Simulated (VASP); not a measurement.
# LiZn (Fd-3m) in VASP: single point with r2SCAN

Aim: the single point of LiZn with r2SCAN.

Program: VASP 6.6.1. These are calculated values, not measurements. Logs are shortened: lines on timing, memory, paths and dates and some standing lists are left out, and cuts for length are marked.

## Step 1: The cell of the first run

The structure is cubic, space group Fd-3m (No. 227). The conventional cell has a = 6.200 Å, b = 6.200 Å, c = 6.200 Å, α = 90.00°, β = 90.00°, γ = 90.00°. Within 3.5 Å of Zn (site symmetry -43m) lie 4 Zn at 2.68 Å and 10 Li at 2.68 to 3.10 Å. Li (site symmetry -43m) has 10 Zn at 2.68 to 3.10 Å and 4 Li at 2.68 Å within 3.5 Å.

## Step 2: Single point, r2SCAN

POSCAR

```
LiZn
1.0
    0.0000000000      3.1002260000      3.1002260000
    3.1002260000      0.0000000000      3.1002260000
    3.1002260000      3.1002260000      0.0000000000
Zn Li
2 2
Direct
    0.5000000000      0.5000000000      0.5000000000
    0.7500000000      0.7500000000      0.7500000000
    0.0000000000      0.0000000000      0.0000000000
    0.2500000000      0.2500000000      0.2500000000
```

INCAR.step1

```
SYSTEM = LiZn
  ALGO = Normal
  EDIFF = 1E-4
  ENCUT = 520
  GGA = PE
  ISMEAR = 0
  LASPH = .TRUE.
  LCHARG = .FALSE.
  LREAL = .FALSE.
  LWAVE = .TRUE.
  NBANDS = 23
  NELM = 80
  PREC = Accurate
  SIGMA = 0.0362
```

INCAR.step2

```
SYSTEM = LiZn
  ALGO = Normal
  EDIFF = 1E-6
  ENCUT = 520
  ISIF = 2
  ISMEAR = 0
  ISTART = 1
  LASPH = .TRUE.
  LCHARG = .FALSE.
  LMIXTAU = .TRUE.
  LREAL = .FALSE.
  LWAVE = .FALSE.
  METAGGA = R2SCAN
  NBANDS = 23
  NELM = 80
  PREC = Accurate
  SIGMA = 0.0362
```

KPOINTS

```
k-points
0
G
  9 9 9
  0 0 0
```

Potentials or basis: VASP PAW PBE potentials, release 64 (Zn, Li_sv).

Command:

```console
cat potpaw_PBE.64/Zn/POTCAR potpaw_PBE.64/Li_sv/POTCAR > POTCAR
cp INCAR.step1 INCAR
mpirun -np 1 vasp_std > vasp.out
cp INCAR.step2 INCAR
mpirun -np 1 vasp_std > vasp.out
```

OUTCAR:

```text
SYSTEM = LiZn
   EDIFF = 1E-6
   ENCUT = 520
   ISIF = 2
   ISMEAR = 0
   ISTART = 1
   LASPH = .TRUE.
   LREAL = .FALSE.
   METAGGA = R2SCAN
   NELM = 80
   PREC = Accurate

 ion  position               nearest neighbor table
   1  0.500  0.500  0.500-   2 2.68   4 2.68   4 2.68   4 2.68   4 2.68   2 2.68   2 2.68   2 2.68

   2  0.750  0.750  0.750-   1 2.68   3 2.68   1 2.68   1 2.68   1 2.68   3 2.68   3 2.68   3 2.68

   3  0.000  0.000  0.000-   2 2.68   2 2.68   2 2.68   2 2.68
   4  0.250  0.250  0.250-   1 2.68   1 2.68   1 2.68   1 2.68

  LATTYP: Found a face centered cubic cell.
 ALAT       =     6.2004520000

  Lattice vectors:

 A1 = (   0.0000000000,   3.1002260000,   3.1002260000)
 A2 = (   3.1002260000,   0.0000000000,   3.1002260000)
 A3 = (   3.1002260000,   3.1002260000,   0.0000000000)

Analysis of symmetry for initial positions (statically):
=====================================================================
 Subroutine PRICEL returns:
 Original cell was already a primitive cell.

 Routine SETGRP: Setting up the symmetry group for a
 face centered cubic supercell.

 Subroutine GETGRP returns: Found 48 space group operations
 (whereof 24 operations were pure point group operations)
 out of a pool of 48 trial point group operations.

The static configuration has the point symmetry T_d .
 The point group associated with its full space group is O_h .

Analysis of symmetry for dynamics (positions and initial velocities):
=====================================================================
 Subroutine PRICEL returns:
 Original cell was already a primitive cell.

 Routine SETGRP: Setting up the symmetry group for a
 face centered cubic supercell.

 Subroutine GETGRP returns: Found 48 space group operations
 (whereof 24 operations were pure point group operations)
 out of a pool of 48 trial point group operations.

The dynamic configuration has the point symmetry T_d .
 The point group associated with its full space group is O_h .

 Subroutine INISYM returns: Found 48 space group operations
 (whereof 24 operations are pure point group operations),
 and found     1 'primitive' translations

----------------------------------------------------------------------------------------

                                     Primitive cell

  volume of cell :      59.5950

  direct lattice vectors                    reciprocal lattice vectors
     0.000000000  3.100226000  3.100226000    -0.161278565  0.161278565  0.161278565
     3.100226000  0.000000000  3.100226000     0.161278565 -0.161278565  0.161278565
     3.100226000  3.100226000  0.000000000     0.161278565  0.161278565 -0.161278565

  length of vectors
     4.384381656  4.384381656  4.384381656     0.279342668  0.279342668  0.279342668

  position of ions in fractional coordinates (direct lattice)
     0.500000000  0.500000000  0.500000000
     0.750000000  0.750000000  0.750000000
     0.000000000  0.000000000  0.000000000
     0.250000000  0.250000000  0.250000000

  ion indices of the primitive-cell ions
   primitive index   ion index
                 1           1
                 2           2
                 3           3
                 4           4

----------------------------------------------------------------------------------------

 KPOINTS: k-points

Automatic generation of k-mesh.
 Grid dimensions read from file:
 generate k-points for:    9    9    9

 Generating k-lattice:

  Cartesian coordinates                     Fractional coordinates (reciprocal lattice)
    -0.017919841  0.017919841  0.017919841     0.111111111  0.000000000  0.000000000
     0.017919841 -0.017919841  0.017919841     0.000000000  0.111111111  0.000000000
     0.017919841  0.017919841 -0.017919841     0.000000000  0.000000000  0.111111111

  Length of vectors
     0.031038074  0.031038074  0.031038074

  Shift w.r.t. Gamma in fractional coordinates (k-lattice)
     0.000000000  0.000000000  0.000000000

 Subroutine IBZKPT returns following result:
 ===========================================

 Found     35 irreducible k-points:

 Following reciprocal coordinates:
            Coordinates               Weight
  0.000000  0.000000  0.000000      1.000000
  0.111111  0.000000  0.000000      8.000000
  0.222222  0.000000  0.000000      8.000000
  0.333333  0.000000  0.000000      8.000000
  0.444444  0.000000  0.000000      8.000000
  0.111111  0.111111  0.000000      6.000000
[... 16 lines left out ...]
 -0.333333  0.333333  0.000000     12.000000
  0.444444  0.444444  0.000000      6.000000
 [... further k-points ...]
   k-points           NKPTS =     35   k-points in BZ     NKDIM =     35   number of bands    NBANDS=     23
   number of dos      NEDOS =    301   number of ions     NIONS =      4
   total plane-waves  NPLWV =  46656
   dimension x,y,z NGX =    36 NGY =   36 NGZ =   36
   dimension x,y,z NGXF=    72 NGYF=   72 NGZF=   72
   ions per type =               2   2
   NGX,Y,Z   is equivalent  to a cutoff of  13.65, 13.65, 13.65 a.u.
   NGXF,Y,Z  is equivalent  to a cutoff of  27.30, 27.30, 27.30 a.u.
 SYSTEM =  LiZn
   PREC   = accura    normal or accurate (medium, high low for compatibility)
   ISTART =      1    job   : 0-new  1-cont  2-samecut
   ICHARG =      0    charge: 1-file 2-atom 10-const
   ISPIN  =      1    spin polarized calculation?
   LNONCOLLINEAR =      F non collinear calculations
   LSORBIT =      F    spin-orbit coupling
   LASPH  =      T    aspherical Exc in radial PAW
   ENCUT  =  520.0 eV  38.22 Ry    6.18 a.u.   8.15  8.15  8.15*2*pi/ulx,y,z
   NELM   =     80;   NELMIN=  2; NELMDL=  0     # of ELM steps
   EDIFF  = 0.1E-05   stopping-criterion for ELM
   LREAL  =      F    real-space projection
   EDIFFG = 0.1E-04   stopping-criterion for IOM
   NSW    =      0    number of steps for IOM
   IBRION =     -1    ionic relax: 0-MD 1-quasi-New 2-CG
   NFREE  =      0    steps in history (QN), initial steepest desc. (CG)
   ISIF   =      2    stress and relaxation
   ISYM   =      2    0-nonsym 1-usesym 2-fastsym
   POTIM  = 0.5000    time-step for ionic-motion
   TEBEG  =    0.0;   TEEND  =   0.0 temperature during run
   PSTRESS=    0.0 pullay stress
   NELECT =      30.0000    total number of electrons
   NUPDOWN=      -1.0000    fix difference up-down
   EMIN   =  10.00;   EMAX   =-10.00  energy-range for DOS
   EFERMI =   0.00;   METHOD = LEGACY
   ISMEAR =     0;   SIGMA  =   0.04  broadening in eV -4-tet -1-fermi 0-gaus
   EFERMI_NEDOS =   21; number of points for ismear=-14 and -15
   IALGO  =     38    algorithm
   IMIX   =      4    mixing-type and parameters
     AMIX     =   0.40;   BMIX     =  1.00
     AMIX_MAG =   1.60;   BMIX_MAG =  1.00
  volume/ion in A,a.u.               =      14.90       100.54
  Fermi-wavevector in a.u.,A,eV,Ry     =   1.302303  2.460995 23.075372  1.695992
  Thomas-Fermi vector in A             =   2.433379
   LORBIT       =      0    0 simple, 1 ext, 2 COOP (PROOUT), +10 PAW based schemes
   METAGGA = R2SCAN    functional components
   LHFCALC =     F    Hartree Fock is set to
   AEXX    =    0.0000 exact exchange contribution
   IVDW    =     0    specifies the selected vdW correction
   LEPSILON=     F    determine dielectric tensor
   LRPA    =     F    only Hartree local field effects (RPA)
 non-spin polarized calculation
 Gauss-broadening in eV      SIGMA  =   0.04
  energy-cutoff  :      520.00
  volume of cell :       59.60
 maximum number of plane-waves:      1639
 NGX is ok and might be reduce to    36
   NGX = 17   NGY = 17   NGZ = 17

 number of electron      30.0000037 magnetization

 Free energy of the ion-electron system (eV)
  ---------------------------------------------------
  ext. energy  EPLUGINS =         0.00000000
  ---------------------------------------------------
  free energy    TOTEN  =       -23.44371321 eV

  energy without entropy =      -23.44283608  energy(sigma->0) =      -23.44327465

 E-fermi :   1.9640     XC(G=0): -10.5709

 val. band max:        1.9540648255   @ k =   0.4444   0.2222   0.0000
 cond. band min:       1.9857014142   @ k =  -0.3333   0.3333   0.0000
 fundamental gap:      0.0316365886
 Fermi energy:         1.9640151987

 k-point     1 :       0.0000    0.0000    0.0000
  band No.  band energies     occupation
      1     -45.6851      2.00000
      2     -45.6358      2.00000
      3      -6.0781      2.00000
      4      -5.6032      2.00000
      5      -5.6032      2.00000
      6      -5.6032      2.00000
[... 15 lines left out ...]
     22       8.6917      0.00000
     23       8.6920      0.00000

 k-point     2 :       0.1111    0.0000    0.0000
  band No.  band energies     occupation
      1     -45.6839      2.00000
      2     -45.6367      2.00000
      3      -5.9670      2.00000
      4      -5.6371      2.00000
      5      -5.6371      2.00000
      6      -5.5981      2.00000
[... 15 lines left out ...]
     22       8.4693      0.00000
     23       9.1249      0.00000

 k-point     3 :       0.2222    0.0000    0.0000
  band No.  band energies     occupation
      1     -45.6808      2.00000
      2     -45.6397      2.00000
      3      -5.7119      2.00000
      4      -5.6537      2.00000
      5      -5.6537      2.00000
      6      -5.5802      2.00000
[... 15 lines left out ...]
     22       9.1694      0.00000
     23      10.7371      0.00000

 k-point     4 :       0.3333    0.0000    0.0000
  band No.  band energies     occupation
      1     -45.6765      2.00000
      2     -45.6438      2.00000
      3      -5.6461      2.00000
      4      -5.6461      2.00000
      5      -5.5990      2.00000
      6      -5.5260      2.00000
[... 15 lines left out ...]
     22      10.0011      0.00000
     23      12.1680      0.00000

 k-point     5 :       0.4444    0.0000    0.0000
  band No.  band energies     occupation
      1     -45.6730      2.00000
      2     -45.6472      2.00000
      3      -5.6232      2.00000
      4      -5.6232      2.00000
      5      -5.5848      2.00000
      6      -5.5467      2.00000
[... 15 lines left out ...]
     22      11.9334      0.00000
     23      13.4591      0.00000

 k-point     6 :       0.1111    0.1111    0.0000
  band No.  band energies     occupation
      1     -45.6835      2.00000
      2     -45.6370      2.00000
      3      -5.9285      2.00000
      4      -5.6654      2.00000
      5      -5.6021      2.00000
      6      -5.6021      2.00000
[... 15 lines left out ...]
     22       8.9911      0.00000
     23       8.9913      0.00000

 k-point     7 :       0.2222    0.1111    0.0000
  band No.  band energies     occupation
      1     -45.6810      2.00000
      2     -45.6395      2.00000
      3      -5.7152      2.00000
      4      -5.6868      2.00000
      5      -5.6138      2.00000
      6      -5.5932      2.00000
[... 353 lines left out ...]
     22      13.1840      0.00000
     23      13.1841      0.00000

 k-point    21 :       0.4444    0.3333    0.0000
  band No.  band energies     occupation
      1     -45.6683      2.00000
      2     -45.6519      2.00000
      3      -5.6997      2.00000
      4      -5.6133      2.00000
      5      -5.6125      2.00000
      6      -5.5240      2.00000
[... 15 lines left out ...]
     22      14.1263      0.00000
     23      14.2860      0.00000

 k-point    22 :      -0.4444    0.3333    0.0000
  band No.  band energies     occupation
      1     -45.6648      2.00000
      2     -45.6554      2.00000
      3      -5.7000      2.00000
      4      -5.6284      2.00000
      5      -5.6121      2.00000
      6      -5.4938      2.00000
[... 15 lines left out ...]
     22      12.6412      0.00000
     23      13.4102      0.00000

 k-point    23 :      -0.3333    0.3333    0.0000
  band No.  band energies     occupation
      1     -45.6662      2.00000
      2     -45.6539      2.00000
      3      -5.6980      2.00000
      4      -5.6514      2.00000
      5      -5.5909      2.00000
      6      -5.4607      2.00000
[... 15 lines left out ...]
     22      11.6247      0.00000
     23      12.4760      0.00000

 k-point    24 :       0.4444    0.4444    0.0000
  band No.  band energies     occupation
      1     -45.6643      2.00000
      2     -45.6558      2.00000
      3      -5.6701      2.00000
      4      -5.6110      2.00000
      5      -5.6110      2.00000
      6      -5.5939      2.00000
[... 15 lines left out ...]
     22      14.0045      0.00000
     23      14.5759      0.00000

 [... further k-points ...]

------------------------ aborting loop because EDIFF is reached ----------------------------------------

  FORCE on cell =-STRESS in cart. coord.  units (eV):
  Direction    XX          YY          ZZ          XY          YZ          ZX
  --------------------------------------------------------------------------------------
  -------------------------------------------------------------------------------------
  Total       -0.9308295     -0.9308295     -0.9308295      0.0000000      0.0000000      0.0000000
  in kB      -25.0248034    -25.0248034    -25.0248034      0.0000000      0.0000000      0.0000000
  external PRESSURE =     -25.0248034 kB  Pullay stress =       0.0000000 kB

 VOLUME and BASIS-vectors are now :
 -----------------------------------------------------------------------------
  energy-cutoff  :      520.00
  volume of cell :       59.60
      direct lattice vectors                 reciprocal lattice vectors
     0.000000000  3.100226000  3.100226000    -0.161278565  0.161278565  0.161278565
     3.100226000  0.000000000  3.100226000     0.161278565 -0.161278565  0.161278565
     3.100226000  3.100226000  0.000000000     0.161278565  0.161278565 -0.161278565

 POSITION                                       TOTAL-FORCE (eV/Angst)
 -----------------------------------------------------------------------------------
      3.10023      3.10023      3.10023         0.000000     -0.000000     -0.000000
      4.65034      4.65034      4.65034        -0.000000      0.000000      0.000000
      0.00000      0.00000      0.00000         0.000000      0.000000      0.000000
      1.55011      1.55011      1.55011        -0.000000      0.000000     -0.000000
 -----------------------------------------------------------------------------------
    total drift:                                0.000000      0.000000      0.000000

  FREE ENERGIE OF THE ION-ELECTRON SYSTEM (eV)
  ---------------------------------------------------
  free  energy   TOTEN  =       -23.4437132147 eV

  energy  without entropy=      -23.4428360776  energy(sigma->0) =      -23.44327465
```

It took 3.7 min on 1 thread of Intel Xeon 6975P-C, shared host; peak memory 0.23 GiB.

Results:

- Free energy: -23.4437 eV
- Band gap on the k mesh: zero (band 15 reaches 5.51 eV, above the bottom of band 16 at 0.76 eV)

Caveat: the cutoff is under 1.25 times the usual one of these potentials, so pressure, stress and relaxed cells hold a basis-set (Pulay) error; the PAW data sets were made with another functional, which shifts forces and pressure a little.
